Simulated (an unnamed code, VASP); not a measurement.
# MgTe in two plane-wave programs

Aim: how closely do two programs agree when they are given the same cell, functional and k mesh? The cell is taken from a series of runs on this material, whose earlier steps may have relaxed, scaled, displaced or heated it; both programs get it as it stands.

Program: the unnamed code. Level of theory: plane waves, with VASP 6.6.1 beside it; PBE. Results are calculated unless marked as measured.

**1. Set-up**

It takes space group F-43m (No. 216, cubic). Conventional cell: a = 6.421 Å, b = 6.421 Å, c = 6.421 Å, α = 90.00°, β = 90.00°, γ = 90.00°. Te has 4 Mg at 2.78 Å nearest. Nearest to Mg lie 4 Te at 2.78 Å. Farther neighbours and most contacts between anions are not listed.

As a file:

```xyz
2
Lattice="0.0000 3.2103 3.2103 3.2103 0.0000 3.2103 3.2103 3.2103 0.0000" Properties=species:S:1:pos:R:3 pbc="T T T"
Te    1.6052    1.6052    1.6052
Mg    0.0000    0.0000    0.0000
```

**2. VASP: single point, PBE**

A single point takes one fixed geometry, so differences don't come from the geometry; what else differs is listed under the comparison.

Lines of VASP's logs that name or quote its potential files are left out.

INCAR reads:

```
PREC     = Accurate       # precision mode
ENCUT    = 520            # plane-wave cutoff, eV
EDIFF    = 1E-7           # SCF threshold, eV
ISMEAR   = 0              # smearing method
SIGMA    = 0.01           # smearing width, eV
LREAL    = F              # projectors in reciprocal space
LASPH    = T              # aspherical terms in the spheres
NELM     = 100            # most SCF steps
ALGO     = Normal         # electronic algorithm
ISIF     = 2              # what is computed and relaxed
LWAVE    = F              # write WAVECAR
LCHARG   = F              # write CHGCAR
GGA      = PE             # functional
NBANDS   = 11             # bands
```

POSCAR reads:

```
MgTe
1.0
    0.0000000000      3.2103069030      3.2103069030
    3.2103069030      0.0000000000      3.2103069030
    3.2103069030      3.2103069030      0.0000000000
Te Mg
1 1
Direct
    0.2500000000      0.2500000000      0.2500000000
    0.0000000000      0.0000000000      0.0000000000
```

KPOINTS reads:

```
regular mesh
0
Gamma
  7 7 7
```

Potentials, in the order of the species: Te and Mg (PBE family, release 64).

Run with:

```console
> mpirun -np 1 vasp_std > vasp.out
```

Numbers of over 12 decimals in the logs are rounded to 6 here.

What it wrote:

```text
[banner, memory and clock lines left out]
POSCAR found type information on POSCAR TeMg
 POSCAR found :  2 types and       2 ions
 LDA part: xc-table for (Slater+PW92), standard interpolation
 POSCAR, INCAR and KPOINTS ok, starting setup
 FFT: planning ... GRIDC
 FFT: planning ... GRID_SOFT
 FFT: planning ... GRID
 WAVECAR not read
 entering main loop
N       E                     dE             d eps       ncg     rms          rms(c)
DAV:   1     0.208869938606E+02    0.20887E+02   -0.28204E+03   440   0.527E+02
DAV:   2    -0.498520213180E+01   -0.25872E+02   -0.24444E+02   518   0.829E+01
DAV:   3    -0.655491141340E+01   -0.15697E+01   -0.15657E+01   543   0.211E+01
DAV:   4    -0.657965243229E+01   -0.24741E-01   -0.24738E-01   542   0.318E+00
DAV:   5    -0.658026547405E+01   -0.61304E-03   -0.61303E-03   543   0.479E-01    0.289E+00
DAV:   6    -0.641193570502E+01    0.16833E+00   -0.29775E-01   470   0.188E+00    0.189E+00
DAV:   7    -0.638769277805E+01    0.24243E-01   -0.19544E-01   494   0.163E+00    0.962E-01
DAV:   8    -0.639112522128E+01   -0.34324E-02   -0.11439E-02   485   0.507E-01    0.204E-01
DAV:   9    -0.639101444431E+01    0.11078E-03   -0.44863E-04   500   0.107E-01    0.863E-02
DAV:  10    -0.639116285627E+01   -0.14841E-03   -0.29552E-04   482   0.803E-02    0.453E-02
DAV:  11    -0.639115298831E+01    0.98680E-05   -0.31860E-05   514   0.204E-02    0.597E-03
DAV:  12    -0.639115466062E+01   -0.16723E-05   -0.57534E-06   497   0.104E-02    0.709E-03
DAV:  13    -0.639115477654E+01   -0.11593E-06   -0.68620E-07   509   0.349E-03    0.166E-03
DAV:  14    -0.639115475765E+01    0.18898E-07   -0.40404E-08   488   0.105E-03
   1 F= -.63911548E+01 E0= -.63911548E+01  d E =-.345037E-49
```

Hardware: 1 MPI rank of an x86-64 processor (model not recorded), shared host.

OUTCAR, selected parts (step 2):

```text
 ion  position               nearest neighbor table
   1  0.250  0.250  0.250-   2 2.78   2 2.78   2 2.78   2 2.78
   2  0.000  0.000  0.000-   1 2.78   1 2.78   1 2.78   1 2.78

----------------------------------------------------------------------------------------

  volume of cell :      66.1713

  direct lattice vectors                    reciprocal lattice vectors
     0.000000000  3.210306903  3.210306903    -0.155748349  0.155748349  0.155748349
     3.210306903  0.000000000  3.210306903     0.155748349 -0.155748349  0.155748349
     3.210306903  3.210306903  0.000000000     0.155748349  0.155748349 -0.155748349

 Following reciprocal coordinates:
            Coordinates               Weight
  0.000000  0.000000  0.000000      1.000000
  0.142857  0.000000  0.000000      8.000000
  0.285714  0.000000  0.000000      8.000000
  0.428571  0.000000  0.000000      8.000000
  0.142857  0.142857  0.000000      6.000000
  0.285714  0.142857  0.000000     24.000000
  0.428571  0.142857  0.000000     24.000000
 -0.428571  0.142857  0.000000     24.000000
 -0.285714  0.142857  0.000000     24.000000
 -0.142857  0.142857  0.000000     12.000000
  0.285714  0.285714  0.000000      6.000000
  0.428571  0.285714  0.000000     24.000000
 -0.428571  0.285714  0.000000     24.000000
 -0.285714  0.285714  0.000000     12.000000
  0.428571  0.428571  0.000000      6.000000
 -0.428571  0.428571  0.000000     12.000000
  0.428571  0.285714  0.142857     24.000000
 -0.428571  0.285714  0.142857     48.000000
 -0.428571  0.428571  0.142857     24.000000
 -0.285714  0.428571  0.142857     24.000000
   k-points           NKPTS =     20   k-points in BZ     NKDIM =     20   number of bands    NBANDS=     11
   number of dos      NEDOS =    301   number of ions     NIONS =      2
   total plane-waves  NPLWV =  46656
   dimension x,y,z NGX =    36 NGY =   36 NGZ =   36
   dimension x,y,z NGXF=    72 NGYF=   72 NGZF=   72
   ions per type =               1   1
   NGX,Y,Z   is equivalent  to a cutoff of  13.18, 13.18, 13.18 a.u.
[...]
11      10.8029      0.00000

 k-point     4 :       0.4286    0.0000    0.0000
  band No.  band energies     occupation
      1      -7.6511      2.00000
      2      -1.1528      2.00000
      3       1.6072      2.00000
      4       1.6072      2.00000
      5       5.3061      0.00000
      6       7.5804      0.00000
      7       7.5804      0.00000
      8       9.3701      0.00000
      9      11.4199      0.00000
     10      11.7762      0.00000
     11      11.7762      0.00000

 k-point     5 :       0.1429    0.1429    0.0000
  band No.  band energies     occupation
      1      -8.0959      2.00000
      2       1.0599      2.00000
      3       1.7253      2.00000
      4       1.7253      2.00000
      5       5.6574      0.00000
      6       6.8159      0.00000
      7       8.0983      0.00000
      8       8.0983      0.00000
      9       9.0951      0.00000
     10      10.8922      0.00000
     11      11.9310      0.00000

 k-point     6 :       0.2857    0.1429    0.0000
  band No.  band energies     occupation
      1      -7.8952      2.00000
      2       0.0371      2.00000
      3       1.4914      2.00000
      4       1.4932      2.00000
      5       6.0856      0.00000
      6       6.8845      0.00000
      7       8.0002      0.00000
      8       8.4823      0.00000
      9       9.6482      0.00000
     10      11.0841      0.00000
     11      12.0591      0.00000

------------------------ aborting loop because EDIFF is reached ----------------------------------------

  FORCE on cell =-STRESS in cart. coord.  units (eV):
  Direction    XX          YY          ZZ          XY          YZ          ZX
  --------------------------------------------------------------------------------------
  augment   -26.01912   -26.01912   -26.01912    -0.00000    -0.00000    -0.00000
  -------------------------------------------------------------------------------------
  Total        0.6226109      0.6226109      0.6226109     -0.0000000      0.0000000      0.0000000
  in kB       15.0750109     15.0750109     15.0750109     -0.0000000      0.0000000      0.0000000
  external PRESSURE =      15.0750109 kB  Pullay stress =       0.0000000 kB

 VOLUME and BASIS-vectors are now :
 -----------------------------------------------------------------------------
  energy-cutoff  :      520.00
  volume of cell :       66.17
      direct lattice vectors                 reciprocal lattice vectors
     0.000000000  3.210306903  3.210306903    -0.155748349  0.155748349  0.155748349
     3.210306903  0.000000000  3.210306903     0.155748349 -0.155748349  0.155748349
     3.210306903  3.210306903  0.000000000     0.155748349  0.155748349 -0.155748349

 POSITION                                       TOTAL-FORCE (eV/Angst)
 -----------------------------------------------------------------------------------
      1.60515      1.60515      1.60515         0.000000      0.000000      0.000000
      0.00000      0.00000      0.00000        -0.000000     -0.000000     -0.000000
 -----------------------------------------------------------------------------------
    total drift:                               -0.000000     -0.000000     -0.000000

  FREE ENERGIE OF THE ION-ELECTRON SYSTEM (eV)
  ---------------------------------------------------
  free  energy   TOTEN  =        -6.3911547576 eV

  energy  without entropy=       -6.3911547576  energy(sigma->0) =       -6.39115476

[... 14 further parts left out ...]
```

The run ends at a pressure of 1.51 GPa.

**3. The unnamed code: single point, PBE**

The unnamed code runs on its default PAW (the set named soft_2) files.

The same cell, functional and mesh now go to the unnamed code, which takes its cutoff from its data sets.

input.yaml reads:

```yaml
crystal:
  lattice:
    - [0.0, 3.210306903, 3.210306903]
    - [3.210306903, 0.0, 3.210306903]
    - [3.210306903, 3.210306903, 0.0]
  atoms:
    - { symbol: Te, position: [0.25, 0.25, 0.25] }
    - { symbol: Mg, position: [0.0, 0.0, 0.0] }
kpoints:
  mp_grid: { grid: [7, 7, 7] }
scf:
  occupations: { method: fixed }
hamiltonian:
  xc: pbe
  pseudopotentials: { kind: paw }
output:
  optics:
    e_range: [0, 14]
    de: 0.05
    sigma: 0.1
    nscf_kmesh: { grid: [6, 6, 6] }
    bands: { spectra_wanted_up_to: 14 }
```

Run with:

```console
> dft run input.yaml --threads 4 --pin off --max-ram 8192MiB --backend cpu --events-out ev --progress --plain --runs-dir out
```

What it wrote:

```text
Engine: dft, x86_64-unknown-linux-gnu
Pseudopotentials: kind: paw
Pseudopotential: Te, paw, valence charge 16, recommended cutoff 420 eV (normal), Te.paw
Pseudopotential: Mg, paw, valence charge 10, recommended cutoff 420 eV (normal), Mg.paw
Functional definition: PBE
  parameter kappa = 0.804
  parameter beta = 0.066725
  exchange = pbe_x(kappa = kappa, mu = beta*pi^2/3)
  correlation = pbe_c(beta = beta)
Crystal: 2 atoms, lattice volume = 66.171 Å³
Basis set: ecut = 420 eV, 1291 PW (Γ)
Bands: 17, of which v1, the nominal top of the filled ones, is band 13 counted from 1 (12 counted from 0)
Symmetry: 24 space group operations
Space group: F-43m (ITA 216), of the structure as read, at distance tolerance 4.0e-5 Å
k-points: 20 of 343 (time reversal used)
Non-local potential: Te, projectors of the file, l = 0: 2, l = 1: 2, l = 2: 2, l = 3: 2
Non-local potential: Mg, projectors of the file, l = 0: 3, l = 1: 2, l = 2: 1
PAW form: soft (Blöchl's): semilocal exchange-correlation on the pseudo side does not see the compensation charge
PAW one-centre angular grid: Te, 590 points (default); XC on 64 Gauss nodes
PAW one-centre angular grid: Mg, 110 points (default); XC on 64 Gauss nodes
Initial density: superposition of atomic densities (neutral atoms: chi_scale 0, normalization atom), corrected by the library's trained network
Initial wavefunctions: pseudopotential atomic-orbital guess
Functional: x = pbe(κ = 0.804, μ = 0.219515), c = pbe(β = 0.066725)
SCF iter   1: F=—  HF=-8905.512301 eV  |F-HF|=—  |Δ(HF+E_count)|=         —  Δρ=8.46e-4  dr2=8.41e-4  ethr=1.77e-3  ⟨swp⟩=5.0  Hψ=1543  notcnv=0  defer=36
preconditioner: auto → none  [insulator: Δε(μ)=2.500 eV  Ē_g=9.219 eV  n_scr=14 (ndim 8)  ℏωp=12.9 eV  f_vac=0.105  ε∞_Penn≈3.0]
SCF iter   2: F=—  HF=-8905.510592 eV  |F-HF|=—  |Δ(HF+E_count)|=   1.71e-3  Δρ=3.57e-4  dr2=8.34e-5  ethr=3.23e-6  ⟨swp⟩=2.5  Hψ=796  notcnv=0  defer=36
SCF iter   3: F=—  HF=-8905.510590 eV  |F-HF|=—  |Δ(HF+E_count)|=   2.68e-6  Δρ=1.05e-4  dr2=5.15e-6  ethr=3.21e-7  ⟨swp⟩=2.0  Hψ=607  notcnv=0  defer=36
SCF iter   4: F=—  HF=-8905.510591 eV  |F-HF|=—  |Δ(HF+E_count)|=   9.30e-7  Δρ=4.39e-5  dr2=9.04e-7  ethr=1.98e-8  ⟨swp⟩=2.0  Hψ=520  notcnv=0  defer=24
SCF iter   5: F=—  HF=-8905.510592 eV  |F-HF|=—  |Δ(HF+E_count)|=   1.54e-6  Δρ=8.59e-6  dr2=4.35e-8  ethr=3.48e-9  ⟨swp⟩=2.0  Hψ=420  notcnv=0
SCF iter   6: F=—  HF=-8905.510592 eV  |F-HF|=—  |Δ(HF+E_count)|=   5.29e-8  Δρ=1.04e-6  dr2=5.15e-10  ethr=1.67e-10  ⟨swp⟩=2.9  Hψ=595  notcnv=0
SCF iter   7: F=—  HF=-8905.510592 eV  |F-HF|=—  |Δ(HF+E_count)|=   1.65e-9  Δρ=1.54e-7  dr2=1.03e-11  ethr=1.98e-12  ⟨swp⟩=2.1  Hψ=539  notcnv=0  defer=1
SCF iter   8: F=-8905.510592 eV  HF=-8905.510592 eV  |F-HF|=3.64e-12  |Δ(HF+E_count)|=    0.00e0  Δρ=2.43e-8  dr2=2.11e-13  ethr=1.00e-12  ⟨swp⟩=5.3  Hψ=1181  notcnv=0
SCF 1 converged in 8 iterations: F = -8905.510592 eV  dr2 = 2.11e-13
  greatest PAW one-centre occupation: 1.000 electrons in one spin orbital (limit 2), on the Mg atom at site 1 (counted from 0), in its partial waves of l = 0
NSCF: frozen V_eff on 16 k-points
NSCF: frozen V_eff on 1 k-points
[...]
output.optics: what the bands over the 33 summed would add to eps1, eps2 and the energy-loss function is held between a lower and an upper bound (8 Lanczos steps). eps1, eps2 and their loss function (loss_summed_bands) are given on every row as the summed bands alone make them. Along an axis, on a row where the two bounds hold the loss function to about 1 % of the greater of itself and 0.5 % of |1/eps|, its cell (loss_completed) is given, with the completed eps1 and eps2 that it is formed of (a cell that is left empty reads nan in the table and null in the record). The two bounds hold it so along every axis on all 281 rows up to 14.000 eV. [rest of the remark cut]
SCF converged after 8 iterations
Free energy (F): -8905.510592 eV
Harris-Foulkes:  -8905.510592 eV  (|F-HF|=3.64e-12)
Internal energy: -8905.510592 eV  (E = F + TS)
E sigma→0 (E₀):  -8905.510592 eV
Fermi energy:    4.494338 eV
--- Per-component energies (eV) ---
  E_band       = -663.162369
  E_kinetic    = 256.698247
  E_local      = -3287.537563  (includes V_loc(G=0)·N_el)
  E_nonlocal   = -214.073024
  E_hartree    = 1566.602549
  E_xc         = -153.418463
  E_vxc        = -141.752147  (∫ρ·V_xc dr)
  E_paw        = -4955.722343  (= ΣΔE_a)
  E_vpaw       = -409.702794  (= ΣTr[D̂ρ^β])
  E_aug_tail   = -0.000174  (compensation charges beyond the density's cutoff)
  E_ewald      = -2118.059821
  E_smearing   = -0.000000  (= −TS)
  E_closure    = 0.000000  (closes the sum)
  Σ components = -8905.510592   (vs F -8905.510592, Δ=0.00e0)
--- Band table (eV; the first three rows and the last of 20) ---
  k-point 0: bands = [... 9 lower, -5.7574, 4.4943, 4.4943, 4.4943, 7.0053, 9.9966, 9.9966, 9.9966]
  k-point 1: bands = [... 9 lower, -5.6569, 3.5319, 4.4023, 4.4023, 7.7626, 9.9753, 10.2082, 10.2082]
  k-point 2: bands = [... 9 lower, -5.4082, 2.1791, 4.2176, 4.2176, 7.9849, 10.2972, 10.2972, 11.0244]
  k-point 19: bands = [... 9 lower, -4.9433, 1.7407, 2.4946, 3.2719, 8.7108, 10.1161, 11.0711, 11.4429]
```

It took 14 s on 4 threads of AMD EPYC (Zen 3), shared host; peak memory 0.61 GiB.

**4. Side by side**

Known differences besides the potentials themselves: fixed occupations in the unnamed code, narrow Gaussian smearing in VASP; the data sets hold 26 valence electrons in the unnamed code (on its default PAW (the set named soft_2) files) and 8 in VASP; the cutoff is 420 eV in the unnamed code and 520 eV in VASP. Total energies have different zeros and are not compared.

Both answers:

```csv
quantity,unnamed code,VASP,difference
gap on the k mesh (eV),2.511,2.502,+0.009
```

A gap on the mesh is an upper bound, since the band edges may lie between its points.

**5. Results**

```
difference in gap on the k mesh (single point, PBE) : 0.0091 eV
```

The difference in gap on the k mesh is 0.0091 eV (single point, PBE), within the 0.08 eV picked in this series as the mark of a large difference. The data sets hold unlike numbers of valence electrons (26 in the unnamed code and 8 in VASP), so part of the differences may come from the potentials. How closely two codes agree says nothing of how well the functional describes the real material.

[Lines on the potential files, build, host, timing and source positions are cut from VASP's logs without a mark.]

[Logs are printed without paths, hosts, clocks, repeated set-up lines and the standing remarks that a program may print on its own settings, such as how far it seeks lower states.]

[Hosts, paths, dates, database ids (printed as entryN), source tags and the programs' standing remarks are cut or masked in the printed files.]

[VASP runs that did not converge can be left out without a line of their own.]
